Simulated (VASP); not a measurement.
A run of VASP 6.6.1:

Contents of INCAR:

```
PREC = Accurate ; ENCUT = 520
EDIFF = 1E-6 ; ISMEAR = -1
SIGMA = 0.05 ; LREAL = False
LASPH = True ; NELM = 60
ALGO = Normal ; ISIF = 2
LWAVE = False ; LCHARG = False
LMAXMIX = 4 ; LDAU = True
LDAUTYPE = 2 ; LDAUL = -1 2 -1
LDAUU = 0 2 0 ; LDAUJ = 0 0 0
LDAUPRINT = 1 ; LDIPOL = True
IDIPOL = 3 ; DIPOL = 0.5 0.5 0.500
GGA = PS ; NBANDS = 53
```

The input KPOINTS:

```
regular mesh
0
Gamma
  7 7 1
```

POSCAR

```
Ti2CCl2
1.0
    3.2337955393      0.0000000000      0.0000000000
   -1.6168977697      2.8005490877      0.0000000000
    0.0000000000      0.0000000000     29.8065792579
Cl Ti C
4 4 2
Direct
    0.3333333300      0.6666666600      0.2516222991
    0.6666666700      0.3333333400      0.4378077452
    0.3333333300      0.6666666600      0.5621922548
    0.6666666700      0.3333333400      0.7483777009
    0.6666666700      0.3333333400      0.3082159092
    0.3333333300      0.6666666600      0.3812141350
    0.6666666700      0.3333333400      0.6187858650
    0.3333333300      0.6666666600      0.6917840908
    0.0000000000      0.0000000000      0.3447150221
    0.0000000000      0.0000000000      0.6552849779
```

Potentials or basis: VASP PAW PBE potentials, release 64 (Cl, Ti_sv, C).

Run with:

```bash
$ cat potpaw_PBE.64/Cl/POTCAR potpaw_PBE.64/Ti_sv/POTCAR potpaw_PBE.64/C/POTCAR > POTCAR
$ mpirun -np 1 vasp_std > vasp.out
```

Hardware: 1 thread of Intel(R) Xeon(R) Platinum 8375C CPU @ 2.90GHz (Ice Lake), with other jobs on the host.

Question: How long does it take, and how much memory?

Answer: Wall time 2.6 min on 1 thread of Intel(R) Xeon(R) Platinum 8375C CPU @ 2.90GHz (Ice Lake), on a shared host, peak memory 0.4 GiB. Counts: scf iterations 26, k points 8.
